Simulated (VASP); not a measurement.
# Al2CdS4 (I-4) in VASP: single point with LDA

Aim: the single point of Al2CdS4 with LDA.

Everything below comes from runs of VASP 6.6.1. Logs are shortened: lines on timing, memory, paths and dates and some standing lists are left out, and cuts for length are marked.

## Step 1: The cell of the first run

Symmetry: I-4, No. 82, tetragonal system. Conventional cell: a = 5.443 Å, b = 5.443 Å, c = 10.070 Å, α = 90.00°, β = 90.00°, γ = 90.00°. Al (site symmetry -4) has 4 S at 2.25 Å within 3.0 Å. Al (site symmetry -4) has 4 S at 2.25 Å within 3.0 Å. Within 3.3 Å of Cd (site symmetry -4) lie 4 S at 2.49 Å. Within 3.0 Å of S (site symmetry 1) lie 2 Al at 2.25 Å and 1 Cd at 2.49 Å.

## Step 2: Single point, LDA

The input, INCAR:

```
SYSTEM = Al2CdS4
PREC = Accurate
ENCUT = 520
EDIFF = 1E-6
ISMEAR = -1
SIGMA = 0.01
LREAL = .False.
LASPH = .True.
NELM = 80
ALGO = Normal
ISIF = 2
LWAVE = .False.
LCHARG = .False.
NBANDS = 30
```

The input, KPOINTS:

```
Automatic mesh
0
Gamma
  7 7 7
  0 0 0
```

The input, POSCAR:

```
Al2CdS4
1.0
   -2.7213124827      2.7213124827      5.0351603885
    2.7213124827     -2.7213124827      5.0351603885
    2.7213124827      2.7213124827     -5.0351603885
Al Cd S
2 1 4
Direct
    0.7500000000      0.2500000000      0.5000000000
    0.5000000000      0.5000000000      0.0000000000
    0.0000000000      0.0000000000      0.0000000000
    0.5923929878      0.1313324799     -0.0020282686
    0.1333607484      0.5944212563      1.0020282686
    0.8686675201      0.8666392516      0.4610605079
    0.4055787437      0.4076070122      0.5389394921
```

Potentials or basis: VASP PAW LDA potentials, release 64 (Al, Cd, S).

Command:

```
> cat potpaw_LDA.64/Al/POTCAR potpaw_LDA.64/Cd/POTCAR potpaw_LDA.64/S/POTCAR > POTCAR
> mpirun -np 1 vasp_std > vasp.out
```

OUTCAR:

```text
SYSTEM = Al2CdS4
   PREC = Accurate
   ENCUT = 520
   EDIFF = 1E-6
   ISMEAR = -1
   LREAL = .False.
   LASPH = .True.
   NELM = 80
   ISIF = 2

 ion  position               nearest neighbor table
   1  0.750  0.250  0.500-   6 2.25   7 2.25   5 2.25   4 2.25
   2  0.500  0.500  0.000-   4 2.25   6 2.25   7 2.25   5 2.25
   3  0.000  0.000  0.000-   4 2.49   6 2.49   7 2.49   5 2.49
   4  0.592  0.131  0.998-   1 2.25   2 2.25   3 2.49
   5  0.133  0.594  0.002-   1 2.25   2 2.25   3 2.49
   6  0.869  0.867  0.461-   1 2.25   2 2.25   3 2.49
   7  0.406  0.408  0.539-   1 2.25   2 2.25   3 2.49

  LATTYP: Found a body centered tetragonal cell.
 ALAT       =     5.4426249654
 C/A-ratio  =     1.8502690964

  Lattice vectors:

 A1 = (  -2.7213124827,   2.7213124827,   5.0351603885)
 A2 = (   2.7213124827,  -2.7213124827,   5.0351603885)
 A3 = (   2.7213124827,   2.7213124827,  -5.0351603885)

Analysis of symmetry for initial positions (statically):
=====================================================================
 Subroutine PRICEL returns:
 Original cell was already a primitive cell.

 Routine SETGRP: Setting up the symmetry group for a
 body centered tetragonal supercell.

 Subroutine GETGRP returns: Found  4 space group operations
 (whereof  4 operations were pure point group operations)
 out of a pool of 16 trial point group operations.

The static configuration has the point symmetry S_4 .

Analysis of symmetry for dynamics (positions and initial velocities):
=====================================================================
 Subroutine PRICEL returns:
 Original cell was already a primitive cell.

 Routine SETGRP: Setting up the symmetry group for a
 body centered tetragonal supercell.

 Subroutine GETGRP returns: Found  4 space group operations
 (whereof  4 operations were pure point group operations)
 out of a pool of 16 trial point group operations.

The dynamic configuration has the point symmetry S_4 .

 Subroutine INISYM returns: Found  4 space group operations
 (whereof  4 operations are pure point group operations),
 and found     1 'primitive' translations

----------------------------------------------------------------------------------------

                                     Primitive cell

  volume of cell :     149.1524

[... 93 lines left out ...]
   LNONCOLLINEAR =      F non collinear calculations
   LSORBIT =      F    spin-orbit coupling
   LASPH  =      T    aspherical Exc in radial PAW
   ENCUT  =  520.0 eV  38.22 Ry    6.18 a.u.  11.78 11.78 11.78*2*pi/ulx,y,z
   NELM   =     80;   NELMIN=  2; NELMDL= -5     # of ELM steps
   EDIFF  = 0.1E-05   stopping-criterion for ELM
   LREAL  =      F    real-space projection
   EDIFFG = 0.1E-04   stopping-criterion for IOM
   NSW    =      0    number of steps for IOM
   IBRION =     -1    ionic relax: 0-MD 1-quasi-New 2-CG
   NFREE  =      0    steps in history (QN), initial steepest desc. (CG)
   ISIF   =      2    stress and relaxation
   ISYM   =      2    0-nonsym 1-usesym 2-fastsym
   POTIM  = 0.5000    time-step for ionic-motion
   TEBEG  =    0.0;   TEEND  =   0.0 temperature during run
   PSTRESS=    0.0 pullay stress
   NELECT =      42.0000    total number of electrons
   NUPDOWN=      -1.0000    fix difference up-down
   EMIN   =  10.00;   EMAX   =-10.00  energy-range for DOS
   EFERMI =   0.00;   METHOD = LEGACY
   ISMEAR =    -1;   SIGMA  =   0.01  broadening in eV -4-tet -1-fermi 0-gaus
   EFERMI_NEDOS =   21; number of points for ismear=-14 and -15
   IALGO  =     38    algorithm
   IMIX   =      4    mixing-type and parameters
     AMIX     =   0.40;   BMIX     =  1.00
     AMIX_MAG =   1.60;   BMIX_MAG =  1.00
  volume/ion in A,a.u.               =      21.31       143.79
  Fermi-wavevector in a.u.,A,eV,Ry     =   1.073037  2.027745 15.665852  1.151408
  Thomas-Fermi vector in A             =   2.208824
   LORBIT       =      0    0 simple, 1 ext, 2 COOP (PROOUT), +10 PAW based schemes
   GGA     = CA    functional components
   LHFCALC =     F    Hartree Fock is set to
   AEXX    =    0.0000 exact exchange contribution
   IVDW    =     0    specifies the selected vdW correction
   LEPSILON=     F    determine dielectric tensor
   LRPA    =     F    only Hartree local field effects (RPA)
 non-spin polarized calculation
  energy-cutoff  :      520.00
  volume of cell :      149.15
 maximum number of plane-waves:      4039
   NGX = 23   NGY = 23   NGZ = 23

 number of electron      42.0000001 magnetization

 Free energy of the ion-electron system (eV)
  ---------------------------------------------------
  ext. energy  EPLUGINS =         0.00000000
  ---------------------------------------------------
  free energy    TOTEN  =       -35.44619108 eV

  energy without entropy =      -35.44619108  energy(sigma->0) =      -35.44619108

 E-fermi :   2.7272     XC(G=0):  -9.6104

 val. band max:        2.5091270378   @ k =  -0.1429  -0.4286   0.1429
 cond. band min:       5.4235222324   @ k =   0.0000   0.0000   0.0000
 fundamental gap:      2.9143951946
 Fermi energy:         2.7272089909

 k-point     1 :       0.0000    0.0000    0.0000
  band No.  band energies     occupation
      1     -10.2192      2.00000
      2      -8.7118      2.00000
      3      -8.7118      2.00000
      4      -8.6032      2.00000
      5      -4.6278      2.00000
      6      -4.6075      2.00000
[... 781 lines left out ...]
     29       9.5069      0.00000
     30       9.7574      0.00000

 [... further k-points ...]
[... 5 lines left out ...]
  --------------------------------------------------------------------------------------
  -------------------------------------------------------------------------------------
  Total        0.1390192      0.1390192      0.1723485      0.0000000     -0.0000000      0.0000000
  in kB        1.4933282      1.4933282      1.8513480      0.0000000     -0.0000000      0.0000000
  external PRESSURE =       1.6126681 kB  Pullay stress =       0.0000000 kB

 VOLUME and BASIS-vectors are now :
 -----------------------------------------------------------------------------
  energy-cutoff  :      520.00
  volume of cell :      149.15
      direct lattice vectors                 reciprocal lattice vectors
    -2.721312483  2.721312483  5.035160388     0.000000000  0.183734872  0.099301703
     2.721312483 -2.721312483  5.035160388     0.183734872  0.000000000  0.099301703
     2.721312483  2.721312483 -5.035160388     0.183734872  0.183734872  0.000000000

 POSITION                                       TOTAL-FORCE (eV/Angst)
 -----------------------------------------------------------------------------------
      0.00000      2.72131      2.51758        -0.000000     -0.000000      0.000000
      0.00000      0.00000      5.03516        -0.000000     -0.000000      0.000000
      0.00000      0.00000      0.00000         0.000000     -0.000000      0.000000
      1.46110      3.97048     -1.38087         0.020050     -0.025198     -0.024742
      1.26021     -1.24917      3.65429        -0.020050      0.025198     -0.024742
      1.24917      1.26021      6.41603        -0.025198     -0.020050      0.024742
      1.47214      1.46110      1.38087         0.025198      0.020050      0.024742
 -----------------------------------------------------------------------------------
    total drift:                                0.000000      0.000001      0.000000

  FREE ENERGIE OF THE ION-ELECTRON SYSTEM (eV)
  ---------------------------------------------------
  free  energy   TOTEN  =       -35.4461910799 eV

  energy  without entropy=      -35.4461910799  energy(sigma->0) =      -35.44619108
```

OSZICAR:

```text
N       E                     dE             d eps       ncg     rms          rms(c)
DAV:   1     0.230036978800E+03    0.23004E+03   -0.18728E+04  3128   0.122E+03
DAV:   2    -0.192925451271E+02   -0.24933E+03   -0.23952E+03  3760   0.256E+02
DAV:   3    -0.370174369363E+02   -0.17725E+02   -0.17614E+02  3806   0.683E+01
DAV:   4    -0.373046060438E+02   -0.28717E+00   -0.28691E+00  3956   0.947E+00
DAV:   5    -0.373093557484E+02   -0.47497E-02   -0.47494E-02  3934   0.123E+00    0.136E+01
DAV:   6    -0.356031715024E+02    0.17062E+01   -0.28947E+00  4296   0.195E+01    0.104E+01
DAV:   7    -0.354715716563E+02    0.13160E+00   -0.18663E+00  3748   0.664E+00    0.486E+00
DAV:   8    -0.354540713575E+02    0.17500E-01   -0.31556E-01  3512   0.510E+00    0.126E+00
DAV:   9    -0.354474423122E+02    0.66290E-02   -0.58086E-02  3748   0.272E+00    0.308E-01
DAV:  10    -0.354462212220E+02    0.12211E-02   -0.43342E-03  3560   0.565E-01    0.164E-01
DAV:  11    -0.354461947554E+02    0.26467E-04   -0.97314E-04  3802   0.180E-01    0.840E-02
DAV:  12    -0.354461898505E+02    0.49049E-05   -0.89175E-05  3858   0.565E-02    0.358E-02
DAV:  13    -0.354461935539E+02   -0.37034E-05   -0.29980E-05  3738   0.351E-02    0.119E-02
DAV:  14    -0.354461911431E+02    0.24108E-05   -0.59177E-06  3690   0.219E-02    0.874E-03
DAV:  15    -0.354461910799E+02    0.63147E-07   -0.22859E-06  2928   0.815E-03
   1 F= -.35446191E+02 E0= -.35446191E+02  d E =-.522747E-11
```

stdout:

```text
POSCAR found type information on POSCAR AlCdS
 POSCAR found :  3 types and       7 ions
 scaLAPACK will be used
 LDA part: xc-table for (Slater(with rela. corr.)+CA(PZ))
 , standard interpolation
 POSCAR, INCAR and KPOINTS ok, starting setup
 FFT: planning ... GRIDC
 FFT: planning ... GRID_SOFT
 FFT: planning ... GRID
 WAVECAR not read
 entering main loop
```

Run time: 5.5 min. Hardware: 1 thread of Intel Xeon Platinum 8259CL at 2.50GHz (Skylake/Cascade Lake), shared host; peak memory 0.39 GiB.

What came out:

```yaml
Free_energy: -35.4462 eV
Pressure: 0.2 GPa
Largest_force: 0.041 eV/Å
Band_gap_on_the_k_mesh: 2.91 eV (least direct gap 2.92 eV)
```

Forces on the atoms (eV/Å):
```
Al   0.000  0.000  0.000
Al   0.000  0.000  0.000
Cd   0.000  0.000  0.000
S    0.020 -0.025 -0.025
S   -0.020  0.025 -0.025
S   -0.025 -0.020  0.025
S    0.025  0.020  0.025
```

Levels at points of the mesh, in eV from the valence-band top:
```
           k point  band 18  band 19  band 20  band 21  band 22  band 23  band 24  band 25
(0.00, 0.00, 0.00)    -1.37    -0.06    -0.01    -0.01     2.91     3.33     4.51     5.96
```

A k mesh can miss the band edges.
